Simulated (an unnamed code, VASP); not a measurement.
# AlAs: VASP beside the unnamed code, part 2 of 2

Wanted: the spread between two codes on one cell, functional and k mesh. The cell is taken from a series of runs on this material, whose earlier steps may have relaxed, scaled, displaced or heated it; both programs get it as it stands.

VASP 6.6.1 and the unnamed code.

So far: Starting point; VASP: zone-centre phonons, PBE.

## Step 3: unnamed code: zone-centre phonons, PBE

Level of this step: the unnamed code beside VASP: Kohn-Sham DFT, plane waves, PBE (unnamed code).

The unnamed code runs on its PAW soft_1 files.

The same cell, functional and mesh now go to the unnamed code, which takes its cutoff from its data sets.

The input, input.yaml:

```yaml
crystal:
  lattice:
    - [-0.1106318491, 2.8679482029, 2.8679482029]
    - [2.8679482029, -0.1106318491, 2.8679482029]
    - [2.8679482029, 2.8679482029, -0.1106318491]
  atoms:
    - { symbol: Al, position: [0.0024919628, 0.0024919628, 0.0024919628] }
    - { symbol: As, position: [0.7475080372, 0.7475080372, 0.7475080372] }
kpoints:
  mp_grid: { grid: [12, 12, 12] }
hamiltonian:
  xc: pbe
  pseudopotentials: { kind: paw, paw: { folder: soft_1 } }
scf:
  occupations: { method: fixed }
output:
  eigenvalues: true
phonons:
  method: dfpt
  dielectric: true
  rigid_motions: translations
```

Started as:

```console
dft run input.yaml --threads 4 --pin off --max-ram 10240MiB --backend cpu --events-out ev --progress --plain --runs-dir out
```

Numbers of over 12 decimals in the logs are rounded to 6 here.

Output:

```text
Engine: dft, x86_64-unknown-linux-gnu
Pseudopotentials: kind: paw
Pseudopotential: Al, paw, valence charge 3, recommended cutoff 420 eV (normal), soft_1/Al.paw
Pseudopotential: As, paw, valence charge 15, recommended cutoff 420 eV (normal), soft_1/As.paw
Functional definition: PBE
  parameter kappa = 0.804
  parameter beta = 0.066725
  exchange = pbe_x(kappa = kappa, mu = beta*pi^2/3)
  correlation = pbe_c(beta = beta)
Crystal: 2 atoms, lattice volume = 49.907 Å³
Basis set: ecut = 420 eV, 971 PW (Γ), exchange–correlation on 60×60×60 points (8 copies of the dense FFT grid, shifted against one another)
Bands: 13, of which v1, the nominal top of the filled ones, is band 9 counted from 1 (8 counted from 0)
Symmetry: 6 space group operations
k-points: 476 of 1728 (irreducible under 2 space group operations, time reversal used)
Non-local potential: Al, projectors of the file, l = 0: 2, l = 1: 2, l = 2: 1
Non-local potential: As, projectors of the file, l = 0: 2, l = 1: 2, l = 2: 3, l = 3: 1
PAW form: soft (Blöchl's): semilocal exchange-correlation on the pseudo side does not see the compensation charge
PAW one-centre angular grid: Al, 110 points (default); XC on 64 Gauss nodes
PAW one-centre angular grid: As, 590 points (default); XC on 64 Gauss nodes
Initial density: superposition of atomic densities (chi_scale 0.1, normalization cell, long waves kept (reshape's long-wave potential 0.00 eV rms))
Initial wavefunctions: pseudopotential atomic-orbital guess
Functional: x = pbe(κ = 0.804, μ = 0.219515), c = pbe(β = 0.066725)
SCF iter   1: F=—  HF=-5394.670780 eV  |F-HF|=—  |Δ(HF+E_count)|=         —  Δρ=3.29e-2  dr2=6.35e-1  ethr=3.10e-3  ⟨swp⟩=4.7  Hψ=31636  notcnv=0  defer=868
preconditioner: auto → none  [insulator: Δε(μ)=1.241 eV  Ē_g=9.579 eV  n_scr=14 (ndim 8)  ℏωp=14.9 eV  f_vac=0.000  ε∞_Penn≈3.4]
SCF iter   2: F=—  HF=-5394.567202 eV  |F-HF|=—  |Δ(HF+E_count)|=   1.04e-1  Δρ=1.53e-2  dr2=8.83e-2  ethr=3.10e-3  ⟨swp⟩=2.1  Hψ=11144  notcnv=0  defer=877
SCF iter   3: F=—  HF=-5394.561163 eV  |F-HF|=—  |Δ(HF+E_count)|=   6.04e-3  Δρ=4.34e-3  dr2=1.12e-2  ethr=4.91e-4  ⟨swp⟩=3.0  Hψ=11464  notcnv=0  defer=912
SCF iter   4: F=—  HF=-5394.558584 eV  |F-HF|=—  |Δ(HF+E_count)|=   2.58e-3  Δρ=7.26e-4  dr2=1.43e-4  ethr=6.20e-5  ⟨swp⟩=2.8  Hψ=11449  notcnv=0  defer=943
SCF iter   5: F=—  HF=-5394.558628 eV  |F-HF|=—  |Δ(HF+E_count)|=   4.48e-5  Δρ=1.99e-4  dr2=8.13e-6  ethr=7.95e-7  ⟨swp⟩=2.7  Hψ=10546  notcnv=0  defer=945
SCF iter   6: F=—  HF=-5394.558636 eV  |F-HF|=—  |Δ(HF+E_count)|=   7.22e-6  Δρ=2.21e-5  dr2=1.29e-7  ethr=4.52e-8  ⟨swp⟩=2.0  Hψ=7718  notcnv=0
SCF iter   7: F=—  HF=-5394.558636 eV  |F-HF|=—  |Δ(HF+E_count)|=   2.84e-7  Δρ=2.53e-6  dr2=4.08e-9  ethr=7.15e-10  ⟨swp⟩=2.0  Hψ=10472  notcnv=0
SCF iter   8: F=—  HF=-5394.558636 eV  |F-HF|=—  |Δ(HF+E_count)|=   1.47e-9  Δρ=7.57e-7  dr2=2.85e-10  ethr=2.27e-11  ⟨swp⟩=2.0  Hψ=9530  notcnv=0
SCF iter   9: F=-5394.558636 eV  HF=-5394.558636 eV  |F-HF|=5.46e-12  |Δ(HF+E_count)|=  4.75e-10  Δρ=8.47e-8  dr2=3.06e-12  ethr=1.00e-12  ⟨swp⟩=7.5  Hψ=36225  notcnv=0
SCF 1 converged in 9 iterations: F = -5394.558636 eV  dr2 = 3.06e-12
  greatest PAW one-centre occupation: 0.999 electrons in one spin orbital (limit 2), on the As atom at site 1 (counted from 0), in its partial waves of l = 2
NSCF: frozen V_eff on 5 k-points
DFPT response loops at Γ: preconditioner auto → none (the input reference at scf.mixing.eps_inf says where Resta's filter doesn't serve); β = 0.50; Broyden in place of MSR1
── the response to a field inside a basis, on 14×14×14 k-points: an SCF that follows is theirs, and a resumed run solves both again ──
Bands: 10, of which v1, the nominal top of the filled ones, is band 9 counted from 1 (8 counted from 0)
k-points: 280
Initial density: handed on by an earlier stage of this run
Initial wavefunctions: pseudopotential atomic-orbital guess (no wavefunctions were taken with the density)
Eigensolver: Dense (280 Hₖ)
SCF iter   1: F=—  HF=-5394.557078 eV  |F-HF|=—  |Δ(HF+E_count)|=         —  Δρ=6.79e-5  dr2=8.30e-7  ethr=1.00e-1
preconditioner: auto → none  [insulator: Δε(μ)=1.118 eV  Ē_g=7.273 eV  n_scr=14 (ndim 8)  ℏωp=14.9 eV  f_vac=0.012  ε∞_Penn≈5.2]
SCF iter   2: F=—  HF=-5394.557079 eV  |F-HF|=—  |Δ(HF+E_count)|=   1.30e-6  Δρ=3.72e-5  dr2=2.77e-7  ethr=4.61e-9
SCF iter   3: F=-5394.557080 eV  HF=-5394.557080 eV  |F-HF|=1.18e-8  |Δ(HF+E_count)|=   5.46e-7  Δρ=8.40e-6  dr2=3.15e-8  ethr=1.54e-9
SCF 1 converged in 3 iterations: F = -5394.557080 eV  dr2 = 3.15e-8
DFPT response loops at Γ: mixed as the last ones told, above
WARN: field response: ε∞ stands inside a basis, on 14×14×14 points; the force constants stand on the 12×12×12 k-mesh, whose period is 11.60 times the interband length at k = (0.0000, 0.0000, 0.0000), direct gap 1.020 eV, under 14: take them and everything formed from them as unconverged, and compare with a denser kpoints.mp_grid
SCF converged after 9 iterations
Free energy (F): -5394.558636 eV
Harris-Foulkes:  -5394.558636 eV  (|F-HF|=5.46e-12)
Internal energy: -5394.558636 eV  (E = F + TS)
E sigma→0 (E₀):  -5394.558636 eV
Fermi energy:    5.356556 eV
--- Per-component energies (eV) ---
  E_band       = -286.907767
  E_kinetic    = 118.309531
  E_local      = -2454.070643  (includes V_loc(G=0)·N_el)
  E_nonlocal   = -383.448844
  E_hartree    = 1324.977589
  E_xc         = -107.086445
  E_vxc        = -101.595412  (∫ρ·V_xc dr)
  E_paw        = -2482.939379  (= ΣΔE_a)
  E_vpaw       = -116.057632  (= ΣTr[D̂ρ^β])
  E_aug_tail   = -0.000007  (compensation charges beyond the density's cutoff)
  E_ewald      = -1410.300437
  E_smearing   = -0.000000  (= −TS)
  E_closure    = 0.000000  (closes the sum)
  Σ components = -5394.558636   (vs F -5394.558636, Δ=0.00e0)
--- Band table (eV; the first three rows and the last of 476) ---
  k-point 0: bands = [... 5 lower, -6.2222, 5.0246, 5.0246, 5.3566, 6.3764, 9.0863, 9.0863, 9.7752]
  k-point 1: bands = [... 5 lower, -6.1640, 4.2275, 4.9670, 5.2612, 7.0075, 9.2077, 9.2212, 9.8434]
  k-point 2: bands = [... 5 lower, -5.9956, 3.0022, 4.8247, 5.0831, 7.4756, 9.4927, 9.7226, 10.1531]
  k-point 475: bands = [... 5 lower, -4.8609, 0.0833, 4.1518, 4.1518, 6.4951, 9.4930, 9.4930, 12.4039]
--- Phonons (Γ-DFPT): 2 representative perturbations + reference, on 476 of 1728 k-points (Σ response iterations 6) ---
  k mesh reduced under 2 symmetry operations, with k and −k counted as one. Each operation leaves every solved perturbation unchanged. A smaller set is not considered because the run solves the response to a homogeneous field
  ASR residual: 2.918e-5 → 0.000e0 eV/Å²; symmetrization residual: 1.480e-6 eV/Å²
  ASR residual per site (eV/Å²): 2.48e-6 2.92e-5
  Γ frequencies (cm⁻¹): 0.00 0.00 0.00 313.44 313.44 335.48
  ε∞ (high-frequency dielectric tensor):
       10.149356    -0.196770    -0.196770
       -0.196770    10.149356    -0.196770
       -0.196770    -0.196770    10.149356
  ε⁰ (static dielectric tensor: ions relaxed, cell fixed):
       12.556169    -0.463461    -0.463461
       -0.463461    12.556169    -0.463461
       -0.463461    -0.463461    12.556169
  ε⁰ − ε∞ (ionic part):
        2.406814    -0.266691    -0.266691
       -0.266691     2.406814    -0.266691
       -0.266691    -0.266691     2.406814
  softest optical mode at Γ: 313.44 cm⁻¹; the repairs (sum rule, projections) moved no ω² at Γ by more than (0.44 cm⁻¹)²
  Born effective charges Z* (e; rows j = field, columns β = displacement):
    site 0:
         2.21910   -0.07972   -0.07972
        -0.07972    2.21910   -0.07972
        -0.07972   -0.07972    2.21910
    site 1:
        -2.21910    0.07972    0.07972
         0.07972   -2.21910    0.07972
         0.07972    0.07972   -2.21910
  Z* charge neutrality: 2.092e-4 e pre-enforcement
  solved inside a basis spanned on kpoints, on 14×14×14 k-points transformed towards the longest dipole: ε∞ is read to err by 3.0e-2, Z* by 1.6e-2 e (field_mesh: kpoints solves on kpoints); Z* is corrected for what the basis lacks
  optical modes at Γ without the LO–TO term, one row a degenerate level:
      ω (cm⁻¹)  modes    IR ((D/Å)²/amu)
        313.44      2            12.2918
        335.48      1             4.9336
  optical modes at Γ + LO–TO along q̂ = [1.0000, 0.0000, 0.0000]:
      ω (cm⁻¹)  modes    IR ((D/Å)²/amu)
        313.44      1             6.1459
        326.15      1             5.6482
        358.60      1             5.4314
  optical modes at Γ + LO–TO along q̂ = [0.0000, 1.0000, 0.0000]:
      ω (cm⁻¹)  modes    IR ((D/Å)²/amu)
        313.44      1             6.1459
        326.15      1             5.6482
        358.60      1             5.4314
  optical modes at Γ + LO–TO along q̂ = [0.0000, 0.0000, 1.0000]:
      ω (cm⁻¹)  modes    IR ((D/Å)²/amu)
        313.44      1             6.1459
        326.15      1             5.6482
        358.60      1             5.4314
```

The job ended after 36 s (4 threads of Intel Xeon Platinum 8375C at 2.90GHz (Ice Lake), shared host; peak memory 1.3 GiB).

In the SCF lines HF is the Harris–Foulkes energy and dr2 the Hartree energy of the density residual, in eV; the loop may stop once dr2 is under the threshold and the program's other checks hold. Hψ counts applications of the Hamiltonian.

## Step 4: Comparison

Known differences besides the potentials themselves: fixed occupations in the unnamed code, narrow Gaussian smearing in VASP; VASP's response is taken on the typed mesh, the unnamed code refines its own for the field response alone; the data sets hold 18 valence electrons in the unnamed code (on its PAW soft_1 files) and 8 in VASP; the cutoff is 420 eV in the unnamed code and 500 eV in VASP. Total energies have different zeros and are not compared.

The two programs side by side:

```csv
quantity,unnamed code,VASP,difference
ε∞ xx,10.15,10.33,-1.72 %
ε∞ yy,10.15,10.33,-1.72 %
ε∞ zz,10.15,10.33,-1.72 %
Born charge of Al1 (mean of the diagonal) (e),2.22,2.21,+0.01
Born charge of As2 (mean of the diagonal) (e),-2.22,-2.21,-0.01
optical mode 1 to 2 (cm⁻¹),313.4,314.8,-0.42 %
optical mode 3 (cm⁻¹),335.5,336.8,-0.38 %
```

Modes are paired by rising frequency, not by their patterns, so a pair may set unlike modes beside each other; they are those without the splitting of longitudinal modes.

## Step 5: Outcome

```
r.m.s. difference of the optical zone-centre modes, each program's sorted by frequency (zone-centre phonons, PBE) : 1.3 cm⁻¹
difference in ε∞ xx (zone-centre phonons, PBE)                                                                    : -1.7 %
```

The r.m.s. difference of the optical zone-centre modes, each program's sorted by frequency is 1.3 cm⁻¹ (zone-centre phonons, PBE). The data sets hold unlike numbers of valence electrons (18 in the unnamed code and 8 in VASP), so part of the differences may come from the potentials. Among the rows given in per cent, the largest difference of the zone-centre phonons, PBE pair is in ε∞ xx, -1.7 %. How closely two codes agree says nothing of how well the functional describes the real material.

[Lines on the potential files, build, host, timing and source positions are cut from VASP's logs without a mark.]

[Logs are printed without paths, hosts, clocks, repeated set-up lines and the standing remarks that a program may print on its own settings, such as how far it seeks lower states.]

[Hosts, paths, dates, database ids (printed as entryN), source tags and the programs' standing remarks are cut or masked in the printed files.]

[VASP runs that did not converge can be left out without a line of their own.]
